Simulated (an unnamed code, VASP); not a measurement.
# B2O3 (Cmc2_1) in two plane-wave programs

One calculation is typed for both programs; each brings its own data sets. How far apart do they land? The cell is taken from a series of runs on this material, whose earlier steps may have relaxed, scaled, displaced or heated it; both programs get it as it stands.

Program: the unnamed code. Level of theory: plane waves, with VASP 6.6.1 beside it; PBE0 form with 32.9 % exact exchange. Results are calculated unless marked as measured.

**1. The structure**

It takes space group Cmc2_1 (No. 36, orthorhombic). The conventional cell has a = 7.826 Å, b = 4.624 Å, c = 4.134 Å, α = 90.00°, β = 90.00°, γ = 90.00°. B has 4 O at 1.38 to 1.51 Å nearest. Nearest to O lie 2 B at 1.38 Å. Nearest to O lie 3 B at 1.50 to 1.51 Å. O has 3 B at 1.50 to 1.51 Å nearest. Farther neighbours and most contacts between anions are not listed.

**2. The unnamed code: single point, PBE0 form with 32.9 % exact exchange**

The unnamed code runs on its default PAW (the set named soft_2) files.

A single point takes one fixed geometry, so differences don't come from the geometry; what else differs is listed under the comparison.

input.yaml

```yaml
crystal:
  lattice:
    - [0.0, -4.62425029, -4.13440522]
    - [7.82613652, 0.0, -4.13440522]
    - [3.91306826, -2.312125145, 0.0]
  atoms:
    - { symbol: B, position: [0.05408162457368, 0.3785581533581, 0.5729658521611] }
    - { symbol: B, position: [0.5540816245737, 0.8785581533581, 0.5729658521611] }
    - { symbol: B, position: [0.1285581533581, 0.8040816245737, 0.06175459197532] }
    - { symbol: B, position: [0.6285581533581, 0.3040816245737, 0.06175459197532] }
    - { symbol: B, position: [0.463517081764, 0.4691226587243, 0.3918368097226] }
    - { symbol: B, position: [0.963517081764, 0.9691226587243, 0.3918368097226] }
    - { symbol: B, position: [0.2191226587243, 0.213517081764, 0.2428837093007] }
    - { symbol: B, position: [0.7191226587243, 0.713517081764, 0.2428837093007] }
    - { symbol: O, position: [0.1268822686719, 0.3721265025246, 0.2557469711251] }
    - { symbol: O, position: [0.6268822686719, 0.8721265025246, 0.2557469711251] }
    - { symbol: O, position: [0.1221265025246, 0.8768822686719, 0.2462354864818] }
    - { symbol: O, position: [0.6221265025246, 0.3768822686719, 0.2462354864818] }
    - { symbol: O, position: [0.4605109769198, 0.1210445324168, 0.3396509782834] }
    - { symbol: O, position: [0.9605109769198, 0.6210445324168, 0.3396509782834] }
    - { symbol: O, position: [0.3710445324168, 0.7105109769198, 0.9972380030433] }
    - { symbol: O, position: [0.8710445324168, 0.2105109769198, 0.9972380030433] }
    - { symbol: O, position: [0.08017437059951, 0.001380830447166, 0.5789782627105] }
    - { symbol: O, position: [0.5801743705995, 0.5013808304472, 0.5789782627105] }
    - { symbol: O, position: [0.2513808304472, 0.3301743705995, 0.7579113351962] }
    - { symbol: O, position: [0.7513808304472, 0.8301743705995, 0.7579113351962] }
basis:
  ecutwfc: 420.0
  ecutrho_ratio: 4
  xc_grid: 2
  fft_grid_basis: typed
  precision: f64
kpoints:
  mp_grid: { grid: [1, 1, 2] }
  band_path: { path: [VBM, CBM], npoints: 1 }
hamiltonian:
  xc: { preset: pbe0, exx: 0.329 }
  pseudopotentials: { kind: paw }
scf:
  max_iter: 100
  occupations: { method: fixed }
output:
  forces: true
checkpoint:
  write: "../host.hyb.run"
  compress: false
  write_wavefunctions: true
  write_every: 100000
```

Launch:

```sh
$ dft run input.yaml --threads 4 --pin off --max-ram 9420MiB --backend cpu --events-out ev --progress --plain --runs-dir out
```

Numbers of over 12 decimals in the logs are rounded to 6 here.

What it wrote:

```text
Engine: dft, aarch64-unknown-linux-gnu
Pseudopotentials: kind: paw
Pseudopotential: B, paw, valence charge 3, recommended cutoff 420 eV (normal), B.paw
Pseudopotential: O, paw, valence charge 6, recommended cutoff 420 eV (normal), O.paw
Functional definition: unnamed
  parameter a_1 = 0.329
  exchange = (1 - a_1)*pbe_x + a_1*exact_x
  correlation = pbe_c
davidson cushion auto → on  (no smearing: the cushion is to keep the highest requested band from converging to the state above it; pin scf.eigensolver.cushion to override)
Crystal: 20 atoms, lattice volume = 149.624 Å³
Basis set: ecut = 420 eV, 2931 PW (Γ), exchange–correlation on 90×120×64 points (8 copies of the dense FFT grid, shifted against one another)
Bands: 68, of which v1, the nominal top of the filled ones, is band 48 counted from 1 (47 counted from 0)
Symmetry: 4 space group operations
Space group: Cmc21 (ITA 36), of the structure as read, at distance tolerance 5.3e-5 Å
k-points: 2
Non-local potential: B, projectors of the file, l = 0: 2, l = 1: 2, l = 2: 1
Non-local potential: O, projectors of the file, l = 0: 2, l = 1: 2, l = 2: 1
PAW form: soft (Blöchl's): semilocal exchange-correlation on the pseudo side does not see the compensation charge
PAW frozen core: B, regenerated for the run's functional, and the local potential with it (the file was generated under x = pbe(κ = 0.804, μ = 0.219515), c = pbe(β = 0.066725))
PAW frozen core: O, regenerated for the run's functional, and the local potential with it (the file was generated under x = pbe(κ = 0.804, μ = 0.219515), c = pbe(β = 0.066725))
PAW one-centre angular grid: B, 110 points (default); XC on 64 Gauss nodes
PAW one-centre angular grid: O, 110 points (default); XC on 64 Gauss nodes
Initial density: superposition of atomic densities (neutral atoms: chi_scale 0, normalization atom), corrected by the library's trained network
Initial wavefunctions: pseudopotential atomic-orbital guess
Functional: x = pbe(κ = 0.804, μ = 0.219515), c = pbe(β = 0.066725), warm-up for x = 0.671 pbe(κ = 0.804, μ = 0.219515) + 0.329 exact, c = pbe(β = 0.066725)
SCF iter   1: F=—  HF=-8073.388827 eV  |F-HF|=—  |Δ(HF+E_count)|=         —  Δρ=6.41e-3  dr2=4.10e-2  ethr=1.77e-3  ⟨swp⟩=9.0  Hψ=676  notcnv=0
preconditioner: auto → none  [insulator: Δε(μ)=8.943 eV  Ē_g=19.484 eV  n_scr=44 (ndim 8)  ℏωp=29.7 eV  f_vac=0.042]
SCF iter   2: F=—  HF=-8073.386417 eV  |F-HF|=—  |Δ(HF+E_count)|=   2.41e-3  Δρ=3.22e-3  dr2=7.85e-3  ethr=4.27e-5  ⟨swp⟩=4.0  Hψ=419  notcnv=0
iter 3 solved again at ethr=7.91e-7 eV; its pass at ethr=8.17e-6 eV (dr2=7.60e-4 eV) is discarded
SCF iter   3: F=-8073.386027 eV  HF=-8073.385440 eV  |F-HF|=5.86e-4  |Δ(HF+E_count)|=   9.77e-4  Δρ=1.25e-3  dr2=7.54e-4  ethr=7.91e-7  ⟨swp⟩=2.0  Hψ=646  notcnv=0
SCF 1 stopped early in 3 iterations: F = -8073.386027 eV  dr2 = 7.54e-4
  greatest PAW one-centre occupation: 0.861 electrons in one spin orbital (limit 2), on the O atom at site 11 (counted from 0), in its partial waves of l = 0
Initial density: handed on by an earlier stage of this run
Initial wavefunctions: those handed on with the density
Functional: x = 0.671 pbe(κ = 0.804, μ = 0.219515) + 0.329 exact, c = pbe(β = 0.066725)
Frozen-core exchange: fock
SCF iter   1: F=—  HF=-8075.440467 eV  |F-HF|=—  |Δ(HF+E_count)|=         —  Δρ=1.18e-2  dr2=1.32e-1  ethr=7.85e-6  ⟨swp⟩=8.0  Hψ=710  notcnv=0
preconditioner: auto → none  [insulator: Δε(μ)=12.518 eV  Ē_g=24.198 eV  n_scr=44 (ndim 8)  ℏωp=29.7 eV  f_vac=0.047]
SCF iter   2: F=—  HF=-8075.389245 eV  |F-HF|=—  |Δ(HF+E_count)|=   5.12e-2  Δρ=5.72e-3  dr2=2.40e-2  ethr=7.85e-6  ⟨swp⟩=4.0  Hψ=484  notcnv=0
SCF iter   3: F=—  HF=-8075.459942 eV  |F-HF|=—  |Δ(HF+E_count)|=   7.07e-2  Δρ=2.76e-3  dr2=9.06e-3  ethr=7.85e-6  ⟨swp⟩=4.0  Hψ=443  notcnv=0
SCF iter   4: F=—  HF=-8075.456633 eV  |F-HF|=—  |Δ(HF+E_count)|=   3.31e-3  Δρ=2.85e-4  dr2=2.73e-4  ethr=7.85e-6  ⟨swp⟩=3.0  Hψ=371  notcnv=0
SCF iter   5: F=—  HF=-8075.458166 eV  |F-HF|=—  |Δ(HF+E_count)|=   1.53e-3  Δρ=4.11e-4  dr2=2.06e-4  ethr=4.88e-8  ⟨swp⟩=5.0  Hψ=534  notcnv=0
SCF iter   6: F=-8075.458096 eV  HF=-8075.458097 eV  |F-HF|=1.24e-6  |Δ(HF+E_count)|=   6.87e-5  Δρ=5.12e-5  dr2=1.21e-5  ethr=4.88e-8  ⟨swp⟩=4.0  Hψ=446  notcnv=0
SCF 2 stopped early in 6 iterations: F = -8075.458096 eV  dr2 = 1.21e-5
  Residual-converged pass: ⟨swp⟩=4.0  Hψ=363  notcnv=0  max |occ|·‖R‖ = 5.9e-6 eV (tolerance 6.7e-6 eV)  dr2=1.21e-5  dr2_onsite=1.85e-7  max |Δocc| = 0.0e0
  greatest PAW one-centre occupation: 0.866 electrons in one spin orbital (limit 2), on the O atom at site 11 (counted from 0), in its partial waves of l = 0
hybrid outer 1: dexx = +8.968e-2 eV, tail = 2.21e-4 eV
Frozen-core exchange: fock
SCF iter   1: F=—  HF=-8075.459716 eV  |F-HF|=—  |Δ(HF+E_count)|=         —  Δρ=9.91e-5  dr2=1.21e-5  ethr=1.15e-6  ⟨swp⟩=5.0  Hψ=352  notcnv=0
preconditioner: auto → none  [insulator: Δε(μ)=12.534 eV  Ē_g=24.169 eV  n_scr=44 (ndim 8)  ℏωp=29.7 eV  f_vac=0.056]
SCF iter   2: F=—  HF=-8075.459715 eV  |F-HF|=—  |Δ(HF+E_count)|=   1.27e-6  Δρ=3.23e-5  dr2=1.48e-6  ethr=9.04e-9  ⟨swp⟩=4.0  Hψ=432  notcnv=0
SCF iter   3: F=—  HF=-8075.459720 eV  |F-HF|=—  |Δ(HF+E_count)|=   5.07e-6  Δρ=2.82e-5  dr2=8.01e-7  ethr=6.78e-10  ⟨swp⟩=6.0  Hψ=478  notcnv=0
SCF iter   4: F=—  HF=-8075.459720 eV  |F-HF|=—  |Δ(HF+E_count)|=   2.48e-7  Δρ=5.93e-6  dr2=3.43e-8  ethr=6.78e-10  ⟨swp⟩=3.0  Hψ=408  notcnv=0
SCF iter   5: F=-8075.459720 eV  HF=-8075.459720 eV  |F-HF|=4.18e-9  |Δ(HF+E_count)|=   4.24e-8  Δρ=2.93e-6  dr2=6.15e-9  ethr=2.94e-11  ⟨swp⟩=7.0  Hψ=493  notcnv=0
SCF 3 converged in 5 iterations: F = -8075.459720 eV  dr2 = 6.15e-9
  Residual-converged pass: ⟨swp⟩=2.0  Hψ=260  notcnv=0  max |occ|·‖R‖ = 1.1e-6 eV (tolerance 1.4e-6 eV)  dr2=6.16e-9  dr2_onsite=9.02e-10  max |Δocc| = 0.0e0
  greatest PAW one-centre occupation: 0.867 electrons in one spin orbital (limit 2), on the O atom at site 11 (counted from 0), in its partial waves of l = 0
hybrid outer 2: dexx = +6.659e-6 eV, tail = 1.32e-7 eV, Δε = 2.58e-3 eV (about 6.91e-5 eV left of the loop's levels), ΔF = 4.70e-3 eV/Å (tail 6.32e-4)
NSCF: frozen V_eff on 68 k-points
NSCF: frozen V_eff on 68 k-points
[...]
hybrid SCF converged: 2 outer / 11 inner (+3 warm-up), last move |dexx| = 6.66e-6 eV, tail = 1.32e-7 eV
Stability not checked: this state was not tested for a lower state beside it, because the functional holds exact exchange (a hybrid, or Hartree-Fock), whose exchange loop this test does not read (fock_operator; see scf.lower_state_search)
Free energy (F): -8075.459721 eV
Frozen-core exchange: fock
Harris-Foulkes:  -8075.459721 eV  (|F-HF|=4.18e-9)
Internal energy: -8075.459721 eV  (E = F + TS)
E sigma→0 (E₀):  -8075.459721 eV
Fermi energy:    3.305857 eV
--- Per-component energies (eV) ---
  E_band       = -508.042589
  E_kinetic    = 2542.368684
  E_local      = -4862.972474  (includes V_loc(G=0)·N_el)
  E_nonlocal   = 650.841576
  E_hartree    = 1680.251447
  E_xc         = -800.878624
  E_vxc        = -1005.832472  (∫ρ·V_xc dr)
  E_exx        = -424.374896  (= α·E_x^exact, valence–valence)
  E_paw        = -2458.230832  (= ΣΔE_a)
  E_vpaw       = -344.229513  (= ΣTr[D̂ρ^β])
  E_aug_tail   = 0.030698  (compensation charges beyond the density's cutoff)
  E_ewald      = -4401.961831
  E_core_change = -0.533468  (= ΣΔE_core)
  E_smearing   = -0.000000  (= −TS)
  E_closure    = -0.000000  (closes the sum)
  Σ components = -8075.459721   (vs F -8075.459721, Δ=0.00e0)
--- Forces (eV/Å), atoms counted from 1 ---
  atom   1  B     -0.02372115    -0.00392069     0.00550166
  atom   2  B     -0.02372115    -0.00392069     0.00550166
  atom   3  B      0.02372115     0.00392069     0.00550166
  atom   4  B      0.02372115     0.00392069     0.00550166
  atom   5  B     -0.02371710     0.00391950     0.00550736
  atom   6  B     -0.02371710     0.00391950     0.00550736
  atom   7  B      0.02371710    -0.00391950     0.00550736
  atom   8  B      0.02371710    -0.00391950     0.00550736
  atom   9  O      0.00001075    -0.23627748     0.14982060
  atom  10  O      0.00001075    -0.23627748     0.14982060
  atom  11  O     -0.00001075     0.23627748     0.14982060
  atom  12  O     -0.00001075     0.23627748     0.14982060
  atom  13  O     -0.07039240     0.05458046    -0.08039518
  atom  14  O     -0.07039240     0.05458046    -0.08039518
  atom  15  O      0.07039240    -0.05458046    -0.08039518
  atom  16  O      0.07039240    -0.05458046    -0.08039518
  atom  17  O     -0.07038280    -0.05459059    -0.08044126
  atom  18  O     -0.07038280    -0.05459059    -0.08044126
  atom  19  O      0.07038280     0.05459059    -0.08044126
  atom  20  O      0.07038280     0.05459059    -0.08044126
  max |Σ_I F_I| component: 2.73e-5 eV/Å
--- Band table (eV) ---
  k-point 0: bands = [... 44 lower, 3.1506, 3.1506, 3.2212, 3.3059, 15.8395, 16.6263, 16.9535, 16.9535, ... 9 higher]
  k-point 1: bands = [... 44 lower, 2.9733, 3.1081, 3.1506, 3.1506, 16.6182, 16.9535, 16.9535, 17.1514, ... 9 higher]
  guard bands above this table: 7 of the run's 68 bands. The solve was not asked for them (output.publish_guard_bands: true or output.eigenvalues: true publishes all)
```

Elapsed: 21 min, on 4 threads of Arm Neoverse V1, shared host; peak memory 0.87 GiB.

The column dr2 measures how far the density is from self-consistency, as an energy; F and HF (Harris–Foulkes) agree once it is small.

(Continued in part 2 of 2.)

[Lines on the potential files, build, host, timing and source positions are cut from VASP's logs without a mark.]

[Logs are printed without paths, hosts, clocks, repeated set-up lines and the standing remarks that a program may print on its own settings, such as how far it seeks lower states.]

[Hosts, paths, dates, database ids (printed as entryN), source tags and the programs' standing remarks are cut or masked in the printed files.]

[VASP runs that did not converge can be left out without a line of their own.]
